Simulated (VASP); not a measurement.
# Al2FeO4 (Fd-3m) in VASP: single point with PBE

Aim: the single point of Al2FeO4 with PBE.

Everything below comes from runs of VASP 6.6.1. Logs are shortened: lines on timing, memory, paths and dates and some standing lists are left out, and cuts for length are marked.

## 1. The crystal as given

The structure is cubic, space group Fd-3m (No. 227). Conventional cell: a = 8.156 Å, b = 8.156 Å, c = 8.156 Å, α = 90.00°, β = 90.00°, γ = 90.00°. Al (site symmetry -3m) has 6 O at 1.93 Å as nearest neighbours. Fe (site symmetry -43m) is surrounded by 4 O at 1.97 Å. O (site symmetry 3m) is surrounded by 3 Al at 1.93 Å and 1 Fe at 1.97 Å.

## 2. Single point, PBE, collinear spin, typed start

Input file INCAR:

```
SYSTEM = Al2FeO4
PREC = Accurate ; ENCUT = 520
EDIFF = 1E-6 ; ISMEAR = -1
SIGMA = 0.02 ; LREAL = .FALSE.
LASPH = .TRUE. ; NELM = 150
ALGO = Normal ; ISIF = 2
LWAVE = .FALSE. ; LCHARG = .FALSE.
ISPIN = 2 ; MAGMOM = 0 0 0 0 4 4 0 0 0 0 0 0 0 0
LORBIT = 11 ; LMAXMIX = 4
GGA = PE ; NBANDS = 55
```

Input file KPOINTS:

```
regular mesh
0
G
  4 4 4
  0 0 0
```

Input file POSCAR:

```
Al2FeO4
1.0
    0.0000000000      4.0779000000      4.0779000000
    4.0779000000      0.0000000000      4.0779000000
    4.0779000000      4.0779000000      0.0000000000
Al Fe O
4 2 8
Direct
    0.1250000000      0.1250000000      0.1250000000
    0.6250000000      0.1250000000      0.1250000000
    0.1250000000      0.1250000000      0.6250000000
    0.1250000000      0.6250000000      0.1250000000
    0.7500000000      0.7500000000      0.7500000000
    0.5000000000      0.5000000000      0.5000000000
    0.8898061557      0.8898061557      0.8898061557
    0.9194184670      0.3601938443      0.3601938443
    0.8898061557      0.8898061557      0.3305815330
    0.3601938443      0.9194184670      0.3601938443
    0.3305815330      0.8898061557      0.8898061557
    0.3601938443      0.3601938443      0.3601938443
    0.8898061557      0.3305815330      0.8898061557
    0.3601938443      0.3601938443      0.9194184670
```

Potentials or basis: VASP PAW PBE potentials, release 64 (Al, Fe, O).

Command:

```bash
cat potpaw_PBE.64/Al/POTCAR potpaw_PBE.64/Fe/POTCAR potpaw_PBE.64/O/POTCAR > POTCAR
mpirun -np 1 vasp_std > vasp.out
```

OUTCAR:

```text
SYSTEM = Al2FeO4
   PREC = Accurate
   ENCUT = 520
   EDIFF = 1E-6
   ISMEAR = -1
   LREAL = .FALSE.
   LASPH = .TRUE.
   NELM = 150
   ISIF = 2
   ISPIN = 2
   LORBIT = 11
   GGA = PE

 ion  position               nearest neighbor table
   1  0.125  0.125  0.125-   9 1.93  14 1.93  10 1.93  11 1.93  13 1.93   8 1.93   2 2.88   3 2.88
                             4 2.88   3 2.88   4 2.88   2 2.88
   2  0.625  0.125  0.125-   7 1.93  12 1.93  10 1.93  13 1.93   9 1.93  14 1.93   1 2.88   3 2.88
                             4 2.88   1 2.88   3 2.88   4 2.88
   3  0.125  0.125  0.625-   7 1.93  12 1.93  10 1.93  11 1.93   8 1.93  13 1.93   1 2.88   1 2.88
                             2 2.88   4 2.88   4 2.88   2 2.88
   4  0.125  0.625  0.125-   7 1.93  12 1.93  11 1.93   8 1.93   9 1.93  14 1.93   1 2.88   3 2.88
                             1 2.88   2 2.88   3 2.88   2 2.88
   5  0.750  0.750  0.750-   9 1.97  11 1.97  13 1.97   7 1.97
   6  0.500  0.500  0.500-   8 1.97  10 1.97  14 1.97  12 1.97
   7  0.890  0.890  0.890-   2 1.93   3 1.93   4 1.93   5 1.97
   8  0.919  0.360  0.360-   1 1.93   4 1.93   3 1.93   6 1.97
   9  0.890  0.890  0.331-   1 1.93   2 1.93   4 1.93   5 1.97
  10  0.360  0.919  0.360-   1 1.93   2 1.93   3 1.93   6 1.97
  11  0.331  0.890  0.890-   1 1.93   4 1.93   3 1.93   5 1.97
  12  0.360  0.360  0.360-   2 1.93   3 1.93   4 1.93   6 1.97
  13  0.890  0.331  0.890-   1 1.93   2 1.93   3 1.93   5 1.97
  14  0.360  0.360  0.919-   1 1.93   2 1.93   4 1.93   6 1.97

  LATTYP: Found a face centered cubic cell.
 ALAT       =     8.1558000000

  Lattice vectors:

 A1 = (   0.0000000000,   4.0779000000,   4.0779000000)
 A2 = (   4.0779000000,   0.0000000000,   4.0779000000)
 A3 = (   4.0779000000,   4.0779000000,   0.0000000000)

Analysis of symmetry for initial positions (statically):
=====================================================================
 Subroutine PRICEL returns:
 Original cell was already a primitive cell.

 Routine SETGRP: Setting up the symmetry group for a
 face centered cubic supercell.

 Subroutine GETGRP returns: Found 48 space group operations
 (whereof 24 operations were pure point group operations)
 out of a pool of 48 trial point group operations.

The static configuration has the point symmetry T_d .
 The point group associated with its full space group is O_h .

Analysis of symmetry for dynamics (positions and initial velocities):
=====================================================================
 Subroutine PRICEL returns:
 Original cell was already a primitive cell.

 Routine SETGRP: Setting up the symmetry group for a
 face centered cubic supercell.

 Subroutine GETGRP returns: Found 48 space group operations
 (whereof 24 operations were pure point group operations)
 out of a pool of 48 trial point group operations.

The dynamic configuration has the point symmetry T_d .
 The point group associated with its full space group is O_h .

Analysis of structural, dynamic, and magnetic symmetry:
=====================================================================
 Subroutine PRICEL returns:
 Original cell was already a primitive cell.

 Routine SETGRP: Setting up the symmetry group for a
 face centered cubic supercell.

 Subroutine GETGRP returns: Found 48 space group operations
 (whereof 24 operations were pure point group operations)
 out of a pool of 48 trial point group operations.

The overall configuration has the point symmetry T_d .
 The point group associated with its full space group is O_h .

 Subroutine INISYM returns: Found 48 space group operations
 (whereof 24 operations are pure point group operations),
 and found     1 'primitive' translations

----------------------------------------------------------------------------------------

                                     Primitive cell

  volume of cell :     135.6250

  direct lattice vectors                    reciprocal lattice vectors
     0.000000000  4.077900000  4.077900000    -0.122612129  0.122612129  0.122612129
     4.077900000  0.000000000  4.077900000     0.122612129 -0.122612129  0.122612129
     4.077900000  4.077900000  0.000000000     0.122612129  0.122612129 -0.122612129

  length of vectors
     5.767021486  5.767021486  5.767021486     0.212370437  0.212370437  0.212370437

  position of ions in fractional coordinates (direct lattice)
     0.125000000  0.125000000  0.125000000
     0.625000000  0.125000000  0.125000000
     0.125000000  0.125000000  0.625000000
     0.125000000  0.625000000  0.125000000
     0.750000000  0.750000000  0.750000000
     0.500000000  0.500000000  0.500000000
     0.889806156  0.889806156  0.889806156
     0.919418467  0.360193844  0.360193844
     0.889806156  0.889806156  0.330581533
     0.360193844  0.919418467  0.360193844
     0.330581533  0.889806156  0.889806156
     0.360193844  0.360193844  0.360193844
     0.889806156  0.330581533  0.889806156
     0.360193844  0.360193844  0.919418467

  ion indices of the primitive-cell ions
   primitive index   ion index
                 1           1
                 2           2
                 3           3
                 4           4
                 5           5
                 6           6
                 7           7
                 8           8
[... 51 lines left out ...]
 SYSTEM =  Al2FeO4
   PREC   = accura    normal or accurate (medium, high low for compatibility)
   ISTART =      0    job   : 0-new  1-cont  2-samecut
   ICHARG =      2    charge: 1-file 2-atom 10-const
   ISPIN  =      2    spin polarized calculation?
   LNONCOLLINEAR =      F non collinear calculations
   LSORBIT =      F    spin-orbit coupling
   LASPH  =      T    aspherical Exc in radial PAW
   ENCUT  =  520.0 eV  38.22 Ry    6.18 a.u.  10.72 10.72 10.72*2*pi/ulx,y,z
   NELM   =    150;   NELMIN=  2; NELMDL= -5     # of ELM steps
   EDIFF  = 0.1E-05   stopping-criterion for ELM
   LREAL  =      F    real-space projection
   EDIFFG = 0.1E-04   stopping-criterion for IOM
   NSW    =      0    number of steps for IOM
   IBRION =     -1    ionic relax: 0-MD 1-quasi-New 2-CG
   NFREE  =      0    steps in history (QN), initial steepest desc. (CG)
   ISIF   =      2    stress and relaxation
   ISYM   =      2    0-nonsym 1-usesym 2-fastsym
   POTIM  = 0.5000    time-step for ionic-motion
   TEBEG  =    0.0;   TEEND  =   0.0 temperature during run
   PSTRESS=    0.0 pullay stress
   NELECT =      76.0000    total number of electrons
   NUPDOWN=      -1.0000    fix difference up-down
   EMIN   =  10.00;   EMAX   =-10.00  energy-range for DOS
   EFERMI =   0.00;   METHOD = LEGACY
   ISMEAR =    -1;   SIGMA  =   0.02  broadening in eV -4-tet -1-fermi 0-gaus
   EFERMI_NEDOS =   21; number of points for ismear=-14 and -15
   IALGO  =     38    algorithm
   IMIX   =      4    mixing-type and parameters
     AMIX     =   0.40;   BMIX     =  1.00
     AMIX_MAG =   1.60;   BMIX_MAG =  1.00
  volume/ion in A,a.u.               =       9.69        65.37
  Fermi-wavevector in a.u.,A,eV,Ry     =   1.349686  2.550537 24.785090  1.821653
  Thomas-Fermi vector in A             =   2.477253
   LORBIT       =     11    0 simple, 1 ext, 2 COOP (PROOUT), +10 PAW based schemes
   GGA     = PE    functional components
   LHFCALC =     F    Hartree Fock is set to
   AEXX    =    0.0000 exact exchange contribution
   IVDW    =     0    specifies the selected vdW correction
   LEPSILON=     F    determine dielectric tensor
   LRPA    =     F    only Hartree local field effects (RPA)
 spin polarized calculation
  energy-cutoff  :      520.00
  volume of cell :      135.62
 maximum number of plane-waves:      3695
 NGX is ok and might be reduce to    48
   NGX = 21   NGY = 21   NGZ = 21

 number of electron      76.0000010 magnetization       8.0002198

 Free energy of the ion-electron system (eV)
  ---------------------------------------------------
  ext. energy  EPLUGINS =         0.00000000
  ---------------------------------------------------
  free energy    TOTEN  =      -104.65437312 eV

  energy without entropy =     -104.62825254  energy(sigma->0) =     -104.64131283

 E-fermi :   7.7763     XC(G=0): -11.2865

 val. band max:        7.7609662465   @ k =   0.5000   0.0000   0.0000
 cond. band min:       7.7774093347   @ k =  -0.2500   0.2500   0.0000
 fundamental gap:      0.0164430882
 Fermi energy:         7.7762579949

 spin component 1

 k-point     1 :       0.0000    0.0000    0.0000
  band No.  band energies     occupation
      1     -14.4406      1.00000
      2     -13.0305      1.00000
      3     -12.4407      1.00000
      4     -12.4407      1.00000
      5     -12.4407      1.00000
      6     -12.1024      1.00000
[... 413 lines left out ...]
     49      15.8140      0.00000
     50      15.8140      0.00000
 Fermi energy:         7.7762579949

 spin component 2

 k-point     1 :       0.0000    0.0000    0.0000
  band No.  band energies     occupation
      1     -14.3233      1.00000
      2     -12.9030      1.00000
      3     -12.3139      1.00000
      4     -12.3139      1.00000
      5     -12.3139      1.00000
      6     -11.9719      1.00000
[... 413 lines left out ...]
     49      16.0009      0.00000
     50      16.0009      0.00000
 [bands above 50 left out]

------------------------ aborting loop because EDIFF is reached ----------------------------------------

  FORCE on cell =-STRESS in cart. coord.  units (eV):
  Direction    XX          YY          ZZ          XY          YZ          ZX
  --------------------------------------------------------------------------------------
  -------------------------------------------------------------------------------------
  Total        3.3975005      3.3975005      3.3975005     -0.0000000      0.0000000     -0.0000000
  in kB       40.1356599     40.1356599     40.1356599     -0.0000000      0.0000000     -0.0000000
  external PRESSURE =      40.1356599 kB  Pullay stress =       0.0000000 kB

 VOLUME and BASIS-vectors are now :
 -----------------------------------------------------------------------------
  energy-cutoff  :      520.00
  volume of cell :      135.62
      direct lattice vectors                 reciprocal lattice vectors
     0.000000000  4.077900000  4.077900000    -0.122612129  0.122612129  0.122612129
     4.077900000  0.000000000  4.077900000     0.122612129 -0.122612129  0.122612129
     4.077900000  4.077900000  0.000000000     0.122612129  0.122612129 -0.122612129

 POSITION                                       TOTAL-FORCE (eV/Angst)
 -----------------------------------------------------------------------------------
      1.01947      1.01947      1.01947         0.000000      0.000000      0.000000
      1.01947      3.05842      3.05842         0.000000      0.000000      0.000000
      3.05842      3.05842      1.01947         0.000000      0.000000      0.000000
      3.05842      1.01947      3.05842         0.000000      0.000000      0.000000
      6.11685      6.11685      6.11685         0.000000      0.000000      0.000000
      4.07790      4.07790      4.07790         0.000000      0.000000      0.000000
      7.25708      7.25708      7.25708         0.017083      0.017083      0.017083
      2.93767      5.21813      5.21813        -0.017083      0.017083      0.017083
      4.97662      4.97662      7.25708        -0.017083     -0.017083      0.017083
      5.21813      2.93767      5.21813         0.017083     -0.017083      0.017083
      7.25708      4.97662      4.97662         0.017083     -0.017083     -0.017083
      2.93767      2.93767      2.93767        -0.017083     -0.017083     -0.017083
      4.97662      7.25708      4.97662        -0.017083      0.017083     -0.017083
      5.21813      5.21813      2.93767         0.017083      0.017083     -0.017083
 -----------------------------------------------------------------------------------
    total drift:                                0.000000      0.000000     -0.000000

  FREE ENERGIE OF THE ION-ELECTRON SYSTEM (eV)
  ---------------------------------------------------
  free  energy   TOTEN  =      -104.6543731171 eV

  energy  without entropy=     -104.6282525437  energy(sigma->0) =     -104.64131283

 total charge

# of ion       s       p       d       tot
------------------------------------------
    1        0.310   0.389   0.000   0.699
    2        0.310   0.389   0.000   0.699
    3        0.310   0.389   0.000   0.699
    4        0.310   0.389   0.000   0.699
    5        0.335   0.441   6.138   6.915
    6        0.335   0.441   6.138   6.915
    7        1.548   3.589   0.000   5.137
    8        1.548   3.589   0.000   5.137
    9        1.548   3.589   0.000   5.137
   10        1.548   3.589   0.000   5.137
   11        1.548   3.589   0.000   5.137
   12        1.548   3.589   0.000   5.137
   13        1.548   3.589   0.000   5.137
   14        1.548   3.589   0.000   5.137
--------------------------------------------------
tot         14.301  31.145  12.276  57.722

 magnetization (x)

# of ion       s       p       d       tot
------------------------------------------
    1        0.002   0.004   0.000   0.007
    2        0.002   0.004   0.000   0.007
    3        0.002   0.004   0.000   0.007
    4        0.002   0.004   0.000   0.007
    5        0.019   0.066   3.409   3.494
    6        0.019   0.066   3.409   3.494
    7        0.004   0.060   0.000   0.064
    8        0.004   0.060   0.000   0.064
    9        0.004   0.060   0.000   0.064
   10        0.004   0.060   0.000   0.064
   11        0.004   0.060   0.000   0.064
   12        0.004   0.060   0.000   0.064
   13        0.004   0.060   0.000   0.064
   14        0.004   0.060   0.000   0.064
--------------------------------------------------
tot          0.082   0.628   6.818   7.528
```

It took 2.3 min on 1 thread of Intel Xeon 6975P-C (Granite Rapids), shared host; peak memory 0.42 GiB.

Results:

```
Free energy                                           : -104.6544 eV
Pressure                                              : 4.0 GPa
Largest force                                         : 0.030 eV/Å
Band gap on the k mesh                                : none (metal or under the smearing width)
Net moment                                            : 8.00 μB per cell
Site moments                                          : Al +0.01; Fe +3.49; O +0.06 μB
Valence electrons inside the program's atomic spheres : Al 0.70; Fe 6.92; O 5.14
```

Forces in eV/Å, atoms in the order of the input:
```
Al   0.000  0.000  0.000
Al   0.000  0.000  0.000
Al   0.000  0.000  0.000
Al   0.000  0.000  0.000
Fe   0.000  0.000  0.000
Fe   0.000  0.000  0.000
O    0.017  0.017  0.017
O   -0.017  0.017  0.017
O   -0.017 -0.017  0.017
O    0.017 -0.017  0.017
O    0.017 -0.017 -0.017
O   -0.017 -0.017 -0.017
O   -0.017  0.017 -0.017
O    0.017  0.017 -0.017
```

Levels at points of the mesh, in eV from the Fermi level:
Spin up:
| k point | band 40 | band 41 | band 42 | band 43 | band 44 | band 45 |
| --- | --- | --- | --- | --- | --- | --- |
| (0.00, 0.00, 0.00) | -1.51 | -1.51 | -1.51 | 1.02 | 5.14 | 5.14 |
| (0.50, 0.00, 0.00) | -2.02 | -1.70 | -1.70 | 3.34 | 3.63 | 5.52 |
| (0.50, 0.50, 0.00) | -2.19 | -1.83 | -1.83 | 4.11 | 4.11 | 5.99 |
Spin down:
| k point | band 31 | band 32 | band 33 | band 34 | band 35 | band 36 | band 37 | band 38 |
| --- | --- | --- | --- | --- | --- | --- | --- | --- |
| (0.00, 0.00, 0.00) | -4.21 | -4.21 | -0.15 | -0.15 | -0.04 | -0.04 | 0.80 | 0.80 |
| (0.50, 0.00, 0.00) | -4.22 | -4.22 | -0.02 | -0.02 | 0.04 | 0.04 | 0.74 | 0.96 |
| (0.50, 0.50, 0.00) | -4.17 | -4.17 | -0.08 | -0.08 | 0.17 | 0.17 | 0.88 | 0.88 |

Caveat: semilocal functionals often make such compounds metallic where correlation or magnetic order opens a gap, which also shifts bond lengths.
